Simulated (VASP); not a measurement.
# Cu2O (Cuprite): structure and properties in VASP

How well does r2SCAN reproduce what experiment finds for Cu2O (Cuprite)? The cell is relaxed first, and properties follow on it. The steps: full relaxation (r2SCAN), single point with fields (r2SCAN), bands along the symmetry lines (r2SCAN), density of states (r2SCAN), zone-centre phonons (r2SCAN), independent-particle dielectric function (r2SCAN), band structure (HSE06) and bands along the symmetry lines (TB-mBJ). Left out of this account: 1 further run (core levels: core levels are not valid at this level). The start is a cell from a database of measured crystal structures.

Main program and level: VASP 6.6.1; r2SCAN; plane waves and PAW (Cu, O), in the first sound run; inputs show where later runs differ.

Experimental background.

“Phonons, Nature of Bonding and Their Relation to Anomalous Thermal Expansion Behavior of M2O (M=Au, Ag, Cu)” (2013, arxiv:1311.4701) quotes from earlier work for Cu2O, cuprite, simple cubic (powder, 293 K): lattice constant a (cubic lattice parameter) 4.268 Å [room-temperature value, includes thermal expansion effects].

For Cu2O, cuprite (literature value for bulk), “Importance of surface oxygen vacancies for ultrafast hot carrier relaxation and transport in Cu2O” (2021, arxiv:2103.03167) quotes earlier work: band gap (direct band gap, experimental column) 2.17 eV.

The database entry behind the starting cell differs from later determinations by our own check (0.1 to 0.3 % short, probably kX units), so it need not match the best structure at ambient conditions.

**1. The starting structure**

Before any relaxation, the start is as follows. The structure is cubic, space group Pn-3m (No. 224). Conventional cell: a = 4.260 Å, b = 4.260 Å, c = 4.260 Å, α = 90.00°, β = 90.00°, γ = 90.00°. Nearest to Cu lie 2 O at 1.84 Å. Nearest to O lie 4 Cu at 1.84 Å. Farther neighbours and most contacts between anions are not listed.

Structure file:

```
Cu O
1.0
     4.26000    0.00000    0.00000
     0.00000    4.26000    0.00000
     0.00000    0.00000    4.26000
Cu O
4 2
Direct
  0.25000 0.25000 0.25000
  0.25000 0.75000 0.75000
  0.75000 0.75000 0.25000
  0.75000 0.25000 0.75000
  0.00000 0.00000 0.00000
  0.50000 0.50000 0.50000
```

**2. Full relaxation (r2SCAN)**

Properties are meant for the cell that this level of theory prefers, so cell and atoms are relaxed first (ISIF = 3) until forces and stress are small; EDIFFG sets the threshold. r2SCAN adds the kinetic-energy density, costs more than a GGA and is run with LASPH.

The input, INCAR:

```
SYSTEM = Cu2O
PREC = Accurate
ENCUT = 520
EDIFF = 1E-06
NELM = 100
ISMEAR = 0
SIGMA = 0.05
LREAL = .FALSE.
ALGO = Normal
METAGGA = R2SCAN
LASPH = .TRUE.
NBANDS = 34
LORBIT = 11
LWAVE = .FALSE.
LCHARG = .FALSE.
KPAR = 4
IBRION = 2
NSW = 60
ISIF = 3
EDIFFG = -0.01
```

The input, POSCAR:

```
Cu2O
1.0
    4.2600000000      0.0000000000      0.0000000000
    0.0000000000      4.2600000000      0.0000000000
    0.0000000000      0.0000000000      4.2600000000
Cu O
4 2
Direct
    0.2500000000      0.2500000000      0.2500000000
    0.2500000000      0.7500000000      0.7500000000
    0.7500000000      0.7500000000      0.2500000000
    0.7500000000      0.2500000000      0.7500000000
    0.0000000000      0.0000000000      0.0000000000
    0.5000000000      0.5000000000      0.5000000000
```

The input, KPOINTS:

```
Automatic mesh
0
Gamma
5 5 5
0 0 0
```

Potentials, in the order of the species: Cu and O (PBE family, release 64).

The run is started by

```bash
$ mpirun -np 4 vasp_std
```

Output:

```text
[banner, memory and clock lines left out]
running    4 mpi-ranks, on    1 nodes
 distrk:  each k-point on    1 cores,    4 groups
 distr:  one band on    1 cores,    1 groups

 POSCAR found type information on POSCAR CuO
 POSCAR found :  2 types and       6 ions
|                                                                             |
|               ----> ADVICE to this user running VASP <----                  |
|                                                                             |
|     You enforced a specific xc type in the INCAR file but a different       |
|     [... a line on the potential file left out ...]
|     I HOPE YOU KNOW WHAT YOU ARE DOING!                                     |
|                                                                             |

 LDA part: xc-table for (None), standard interpolation
 POSCAR, INCAR and KPOINTS ok, starting setup
 FFT: planning ... GRIDC
 FFT: planning ... GRID_SOFT
 FFT: planning ... GRID
 WAVECAR not read
 entering main loop
       N       E                     dE             d eps       ncg     rms          rms(c)
DAV:   1     0.498443939659E+03    0.49844E+03   -0.26182E+04   680   0.265E+03
DAV:   2     0.170319113068E+02   -0.48141E+03   -0.46665E+03   684   0.479E+02
DAV:   3    -0.701774907754E+02   -0.87209E+02   -0.84264E+02   924   0.230E+02
DAV:   4    -0.757364973968E+02   -0.55590E+01   -0.54773E+01  1040   0.649E+01
DAV:   5    -0.758027632909E+02   -0.66266E-01   -0.65968E-01   922   0.849E+00    0.183E+01
DAV:   6    -0.623073257124E+02    0.13495E+02   -0.77983E+01   890   0.173E+02    0.138E+01
DAV:   7    -0.579999871853E+02    0.43073E+01   -0.17369E+01   878   0.968E+01    0.346E+00
DAV:   8    -0.582128254249E+02   -0.21284E+00   -0.17639E+00   982   0.132E+01    0.159E+00
DAV:   9    -0.582634149061E+02   -0.50589E-01   -0.51274E-01   888   0.919E+00    0.172E+00
DAV:  10    -0.582067138649E+02    0.56701E-01   -0.30106E-01   830   0.107E+01    0.349E-01
DAV:  11    -0.582076547442E+02   -0.94088E-03   -0.12827E-02   924   0.134E+00    0.227E-01
DAV:  12    -0.582066591076E+02    0.99564E-03   -0.36738E-03   960   0.109E+00    0.505E-02
DAV:  13    -0.582066893098E+02   -0.30202E-04   -0.57545E-04  1034   0.345E-01    0.268E-02
DAV:  14    -0.582066779593E+02    0.11350E-04   -0.56440E-05   960   0.160E-01    0.463E-03
DAV:  15    -0.582066775002E+02    0.45916E-06   -0.12436E-05   840   0.222E-02    0.308E-03
DAV:  16    -0.582066773267E+02    0.17347E-06   -0.26303E-07   424   0.979E-03
   1 F= -.58206677E+02 E0= -.58206677E+02  d E =-.582067E+02
 curvature:   0.00 expect dE= 0.000E+00 dE for cont linesearch  0.000E+00
 trial: gam= 0.00000 g(F)=  0.112E-55 g(S)=  0.130E-05 ort = 0.000E+00 (trialstep = 0.100E+01)
 search vector abs. value=  0.130E-05
 reached required accuracy - stopping structural energy minimisation
```

Run time: 24 s. Hardware: 4 MPI ranks of AMD EPYC 9R45, shared host; peak memory 0.69 GiB.

The logs omit lines about the potential files and the build; timing stands in the text.

From OUTCAR (step 2):

```text
ion  position               nearest neighbor table
   1  0.250  0.250  0.250-   5 1.84   6 1.84
   2  0.250  0.750  0.750-   5 1.84   6 1.84
   3  0.750  0.750  0.250-   5 1.84   6 1.84
   4  0.750  0.250  0.750-   5 1.84   6 1.84
   5  0.000  0.000  0.000-   1 1.84   2 1.84   3 1.84   4 1.84
   6  0.500  0.500  0.500-   1 1.84   2 1.84   3 1.84   4 1.84

  LATTYP: Found a simple cubic cell.
 ALAT       =     4.2600000000

 Subroutine GETGRP returns: Found 48 space group operations
 (whereof 24 operations were pure point group operations)

The static configuration has the point symmetry T_d .
 The point group associated with its full space group is O_h .

 Found     10 irreducible k-points:

   k-points           NKPTS =     10   k-points in BZ     NKDIM =     10   number of bands    NBANDS=     34

   dimension x,y,z NGX =    32 NGY =   32 NGZ =   32
   dimension x,y,z NGXF=    64 NGYF=   64 NGZF=   64

   ENCUT  =  520.0 eV  38.22 Ry    6.18 a.u.   7.92  7.92  7.92*2*pi/ulx,y,z

   NELECT =      56.0000    total number of electrons

 k-points in reciprocal lattice and weights: Automatic mesh
   0.00000000  0.00000000  0.00000000       0.008
   0.20000000  0.00000000  0.00000000       0.048
   0.40000000  0.00000000  0.00000000       0.048
   0.20000000  0.20000000  0.00000000       0.096
   0.40000000  0.20000000  0.00000000       0.192
   0.40000000  0.40000000  0.00000000       0.096
   0.20000000  0.20000000  0.20000000       0.064
   0.40000000  0.20000000  0.20000000       0.192
   0.40000000  0.40000000  0.20000000       0.192
   0.40000000  0.40000000  0.40000000       0.064

 average (electrostatic) potential at core
       1 -71.5934       2 -71.5934       3 -71.5934       4 -71.5934       5 -75.6716
       6 -75.6716

 E-fermi :   4.8469

 k-point     1 :       0.0000    0.0000    0.0000
  band No.  band energies     occupation
    ...
     24       2.9434      2.00000
     25       2.9434      2.00000
     26       4.5951      2.00000
     27       4.5951      2.00000
     28       4.5951      2.00000
     29       5.3602      0.00000
     30       6.1043      0.00000
     31       6.1043      0.00000
     32      13.0576      0.00000
     33      13.0576      0.00000
    ...

 k-point     2 :       0.2000    0.0000    0.0000
  band No.  band energies     occupation
    ...
     24       2.9145      2.00000
     25       2.9145      2.00000
     26       3.5479      2.00000
     27       4.4998      2.00000
     28       4.4998      2.00000
     29       5.7112      0.00000
     30       6.7084      0.00000
     31       7.1927      0.00000
     32      12.4822      0.00000
     33      12.5731      0.00000
    ...

 k-point     3 :       0.4000    0.0000    0.0000
  band No.  band energies     occupation
    ...
     24       2.8340      2.00000
     25       3.2308      2.00000
     26       3.2308      2.00000
     27       4.2745      2.00000
     28       4.2745      2.00000
     29       6.6130      0.00000
     30       7.5114      0.00000
     31       8.1807      0.00000
     32      10.1931      0.00000
     33      12.5472      0.00000
    ...

  Total        0.0073431      0.0073431      0.0073431     -0.0000000     -0.0000000      0.0000000
  in kB        0.1521816      0.1521816      0.1521816     -0.0000000     -0.0000000      0.0000000
  external PRESSURE =       0.1521816 kB  Pullay stress =       0.0000000 kB

  energy-cutoff  :      520.00
  volume of cell :       77.31
      direct lattice vectors                 reciprocal lattice vectors
     4.260000000  0.000000000  0.000000000     0.234741784  0.000000000  0.000000000
     0.000000000  4.260000000  0.000000000     0.000000000  0.234741784  0.000000000
     0.000000000  0.000000000  4.260000000     0.000000000  0.000000000  0.234741784

 POSITION                                       TOTAL-FORCE (eV/Angst)
 -----------------------------------------------------------------------------------
      1.06500      1.06500      1.06500         0.000000     -0.000000     -0.000000
      1.06500      3.19500      3.19500        -0.000000     -0.000000      0.000000
      3.19500      3.19500      1.06500        -0.000000      0.000000      0.000000
      3.19500      1.06500      3.19500         0.000000      0.000000     -0.000000
      0.00000      0.00000      0.00000        -0.000000      0.000000      0.000000
      2.13000      2.13000      2.13000        -0.000000      0.000000      0.000000
 -----------------------------------------------------------------------------------
    total drift:                               -0.000000      0.000000      0.000000

  FREE ENERGIE OF THE ION-ELECTRON SYSTEM (eV)
  ---------------------------------------------------
  free  energy   TOTEN  =       -58.2066773267 eV

  energy  without entropy=      -58.2066773267  energy(sigma->0) =      -58.20667733

 reached required accuracy - stopping structural energy minimisation

 total charge
# of ion       s       p       d       tot
------------------------------------------
    1        0.433   0.335   9.248  10.017
    2        0.433   0.335   9.248  10.017
    3        0.433   0.335   9.248  10.017
    4        0.433   0.335   9.248  10.017
    5        1.551   3.511   0.000   5.062
    6        1.551   3.511   0.000   5.062
--------------------------------------------------
tot          4.835   8.363  36.994  50.191

[... 3 further parts left out ...]
```

The gap is read on the k-mesh alone, so it is an upper bound where the band edges lie off the mesh. The PAW data sets were made with PBE, which is usual practice but a small mismatch for other functionals. The run keeps the 48 symmetry operations of its start, so it cannot find a distortion of lower symmetry.

Little changed from the start: no atom moved by 0.005 Å and no cell edge by 0.1 %.

A gap read on the k-mesh alone can miss the band edges.

Numbers from this step:

| Property | Result |
| --- | --- |
| electrons | 56 |
| bands | 34 |
| irreducible k-points | 10 |
| symmetry operations | 48 |
| free energy (TOTEN) | -58.2067 eV |
| Fermi energy | 4.847 eV |
| pressure | 0.01522 GPa |
| metallic | no |
| valence top at k | 0, 0, 0 |
| conduction bottom at k | 0, 0, 0 |
| least direct gap at k | 0, 0, 0 |
| SCF cycles over all ionic steps | 16 |
| gap on the k-mesh | 0.7651 eV |
| least direct gap on the k-mesh | 0.7651 eV |

It ends with forces that vanish by symmetry and a pressure of 0.02 GPa. The volume lies +0.0 % from that of the database's start.

**3. Single point with fields (r2SCAN)**

A single point on the relaxed cell gives a clean self-consistent state, with density, ELF and potential written out.

Changes to INCAR since step 2:

```diff
@@ -14,7 +14,5 @@
 LWAVE = .FALSE.
-LCHARG = .FALSE.
-KPAR = 4
-IBRION = 2
-NSW = 60
-ISIF = 3
-EDIFFG = -0.01
+LCHARG = .TRUE.
+ISIF = 2
+LELF = .TRUE.
+LVHAR = .TRUE.
```

POSCAR is that of step 2.

KPOINTS is that of step 2.

The run is started by

```bash
$ mpirun -np 4 vasp_std
```

Output:

```text
[banner, memory and clock lines left out]
running    4 mpi-ranks, on    1 nodes
 distrk:  each k-point on    4 cores,    1 groups
 distr:  one band on    1 cores,    4 groups

 POSCAR found type information on POSCAR CuO
 POSCAR found :  2 types and       6 ions
 [... a notice as in an earlier step ...]

 LDA part: xc-table for (None), standard interpolation
|                                                                             |
|           W    W    AA    RRRRR   N    N  II  N    N   GGGG   !!!           |
|           W    W   A  A   R    R  NN   N  II  NN   N  G    G  !!!           |
|           W    W  A    A  R    R  N N  N  II  N N  N  G       !!!           |
|           W WW W  AAAAAA  RRRRR   N  N N  II  N  N N  G  GGG   !            |
|           WW  WW  A    A  R   R   N   NN  II  N   NN  G    G                |
|           W    W  A    A  R    R  N    N  II  N    N   GGGG   !!!           |
|                                                                             |
|     The number of bands has been changed from the values supplied in        |
|     The orbitals not found in the WAVECAR file will be initialized with     |
|     random numbers, which is usually adequate. For correlated               |
|     calculations, however, you should redo the groundstate calculation.     |
|     I found NBANDS = 34. Now, NBANDS = 36.                                  |
|                                                                             |

 POSCAR, INCAR and KPOINTS ok, starting setup
 FFT: planning ... GRIDC
 FFT: planning ... GRID_SOFT
 FFT: planning ... GRID
 WAVECAR not read
 entering main loop
       N       E                     dE             d eps       ncg     rms          rms(c)
DAV:   1     0.505625726374E+03    0.50563E+03   -0.25535E+04   720   0.249E+03
DAV:   2     0.159777712553E+02   -0.48965E+03   -0.46734E+03   732   0.462E+02
DAV:   3    -0.702709372642E+02   -0.86249E+02   -0.82745E+02   916   0.221E+02
DAV:   4    -0.757516428772E+02   -0.54807E+01   -0.53910E+01  1096   0.627E+01
DAV:   5    -0.758030703168E+02   -0.51427E-01   -0.51399E-01   952   0.775E+00    0.183E+01
DAV:   6    -0.623070381354E+02    0.13496E+02   -0.70938E+01   924   0.163E+02    0.138E+01
DAV:   7    -0.580145712403E+02    0.42925E+01   -0.16456E+01   940   0.920E+01    0.338E+00
DAV:   8    -0.582114888891E+02   -0.19692E+00   -0.15054E+00  1056   0.122E+01    0.158E+00
DAV:   9    -0.582614756606E+02   -0.49987E-01   -0.45445E-01   964   0.848E+00    0.169E+00
DAV:  10    -0.582062723466E+02    0.55203E-01   -0.25582E-01   860   0.961E+00    0.313E-01
DAV:  11    -0.582074662003E+02   -0.11939E-02   -0.11243E-02   940   0.117E+00    0.203E-01
DAV:  12    -0.582066679552E+02    0.79825E-03   -0.29736E-03  1024   0.935E-01    0.486E-02
DAV:  13    -0.582066879872E+02   -0.20032E-04   -0.37802E-04  1080   0.260E-01    0.251E-02
DAV:  14    -0.582066775643E+02    0.10423E-04   -0.43010E-05  1112   0.134E-01    0.266E-03
DAV:  15    -0.582066773886E+02    0.17573E-06   -0.10032E-05   824   0.189E-02    0.358E-03
DAV:  16    -0.582066772680E+02    0.12062E-06   -0.28243E-07   432   0.135E-02
   1 F= -.58206677E+02 E0= -.58206677E+02  d E =-.170270E-19
```

Run time: 21 s. Hardware: 4 MPI ranks; peak memory 0.48 GiB.

OUTCAR, selected parts (step 3):

```text
 Found     10 irreducible k-points:

   k-points           NKPTS =     10   k-points in BZ     NKDIM =     10   number of bands    NBANDS=     36

   NELECT =      56.0000    total number of electrons

 E-fermi :   4.9043

 k-point     2 :       0.2000    0.0000    0.0000
  band No.  band energies     occupation
    ...
     24       2.9146      2.00000
     25       2.9146      2.00000
     26       3.5479      2.00000
     27       4.4998      2.00000
     28       4.4998      2.00000
     29       5.7112      0.00000
     30       6.7084      0.00000
     31       7.1927      0.00000
     32      12.4822      0.00000
     33      12.5731      0.00000
    ...

 k-point     3 :       0.4000    0.0000    0.0000
  band No.  band energies     occupation
    ...
     24       2.8340      2.00000
     25       3.2309      2.00000
     26       3.2309      2.00000
     27       4.2745      2.00000
     28       4.2745      2.00000
     29       6.6130      0.00000
     30       7.5114      0.00000
     31       8.1807      0.00000
     32      10.1931      0.00000
     33      12.5465      0.00000
    ...

  Total        0.0046448      0.0046448      0.0046448     -0.0000000     -0.0000000      0.0000000
  in kB        0.0962607      0.0962607      0.0962607     -0.0000000     -0.0000000      0.0000000
  external PRESSURE =       0.0962607 kB  Pullay stress =       0.0000000 kB

 POSITION                                       TOTAL-FORCE (eV/Angst)
 -----------------------------------------------------------------------------------
      1.06500      1.06500      1.06500         0.000000     -0.000000     -0.000000
      1.06500      3.19500      3.19500        -0.000000     -0.000000     -0.000000
      3.19500      3.19500      1.06500         0.000000     -0.000000      0.000000
      3.19500      1.06500      3.19500         0.000000      0.000000      0.000000
      0.00000      0.00000      0.00000        -0.000000      0.000000     -0.000000
      2.13000      2.13000      2.13000        -0.000000      0.000000     -0.000000
 -----------------------------------------------------------------------------------
    total drift:                               -0.000000      0.000000      0.000000

  FREE ENERGIE OF THE ION-ELECTRON SYSTEM (eV)
  ---------------------------------------------------
  free  energy   TOTEN  =       -58.2066772680 eV

  energy  without entropy=      -58.2066772680  energy(sigma->0) =      -58.20667727

[... 11 parts as in an earlier step ...]

[... 3 further parts left out ...]
```

This step gave:

| Item | Value |
| --- | --- |
| SCF cycles | 16 |
| bands | 36 |
| Fermi energy | 4.904 eV |
| pressure | 0.009626 GPa |

Valence electrons inside each PAW sphere by angular momentum. Sphere charges, by row:

```tsv
atom	s (e)	p (e)	d (e)	tot (e)
Cu1	0.433	0.335	9.248	10.02
Cu2	0.433	0.335	9.248	10.02
Cu3	0.433	0.335	9.248	10.02
Cu4	0.433	0.335	9.248	10.02
O5	1.551	3.511	0	5.062
O6	1.551	3.511	0	5.062
```

Valence density in the ac plane at fractional y = 0.250, with atoms of Cu within 0.2 Å of it. It is the smooth field of the valence electrons, not physical close to the nuclei.

Ten steps, logarithmic in the rise over the least value, from '0' (0 e/Å³) to '9' (14 e/Å³), each cell a mean:
```
21100001134322
11000001367752
10000002589973
10000002589974
10000012478863
00000112245531
00111122222211
11343222110000
13677521100000
25899731000000
25899741000000
24788631000001
22455310000011
22222110011112
```
Columns run along a (4.3 Å), rows up along c (4.3 Å). Atoms in or near the plane, at fractional coordinates: Cu at (0.25, 0.25), Cu at (0.75, 0.75).

ELF in the ac plane at fractional y = 0.250, with atoms of Cu within 0.2 Å of it. It is the smooth field of the valence electrons, not physical close to the nuclei.

Ten even steps from '0' (0.01) to '9' (0.33), each cell a mean:
```
87433334565445
54211235632134
32100135400014
42100134400025
43111243410036
43322476444465
44443589634554
45654458743333
56321345421123
54000143210013
44000254210013
34100364311124
64444654332247
96345544444358
```
Columns run along a (4.3 Å), rows up along c (4.3 Å). Atoms in or near the plane, at fractional coordinates: Cu at (0.25, 0.25), Cu at (0.75, 0.75).

Electrostatic potential energy in the ac plane at fractional y = 0.250, with atoms of Cu within 0.2 Å of it. With pseudopotentials it is smooth inside the atoms' cores, unlike the true potential.

Ten even steps from '0' (-47 eV) to '9' (3 eV), each cell a mean:
```
99999999875679
99999999632247
99999998410026
99999998410025
99999998521137
99999999854468
99999999988899
98756799999999
96322479999999
84100269999999
84100259999999
85211379999999
98544689999999
99888999999999
```
Columns run along a (4.3 Å; values clipped at the 3rd and 97th percentile), rows up along c (4.3 Å). Atoms in or near the plane, at fractional coordinates: Cu at (0.25, 0.25), Cu at (0.75, 0.75).

In this run the pressure is 0.01 GPa, small enough to go on.

[end of part 1 of 5]

[Lines on the potential files, build, host, timing and source positions are cut from VASP's logs without a mark.]

[Logs are printed without paths, hosts, clocks, repeated set-up lines and the standing remarks that a program may print on its own settings, such as how far it seeks lower states.]

[Hosts, paths, dates, database ids (printed as entryN), source tags and the programs' standing remarks are cut or masked in the printed files.]

[A measured line is paired with the nearest computed mode of its activity, which favours agreement.]

[In band tables of VASP the shares of atoms and orbitals are scaled to a sum of 1 inside the atoms' spheres.]
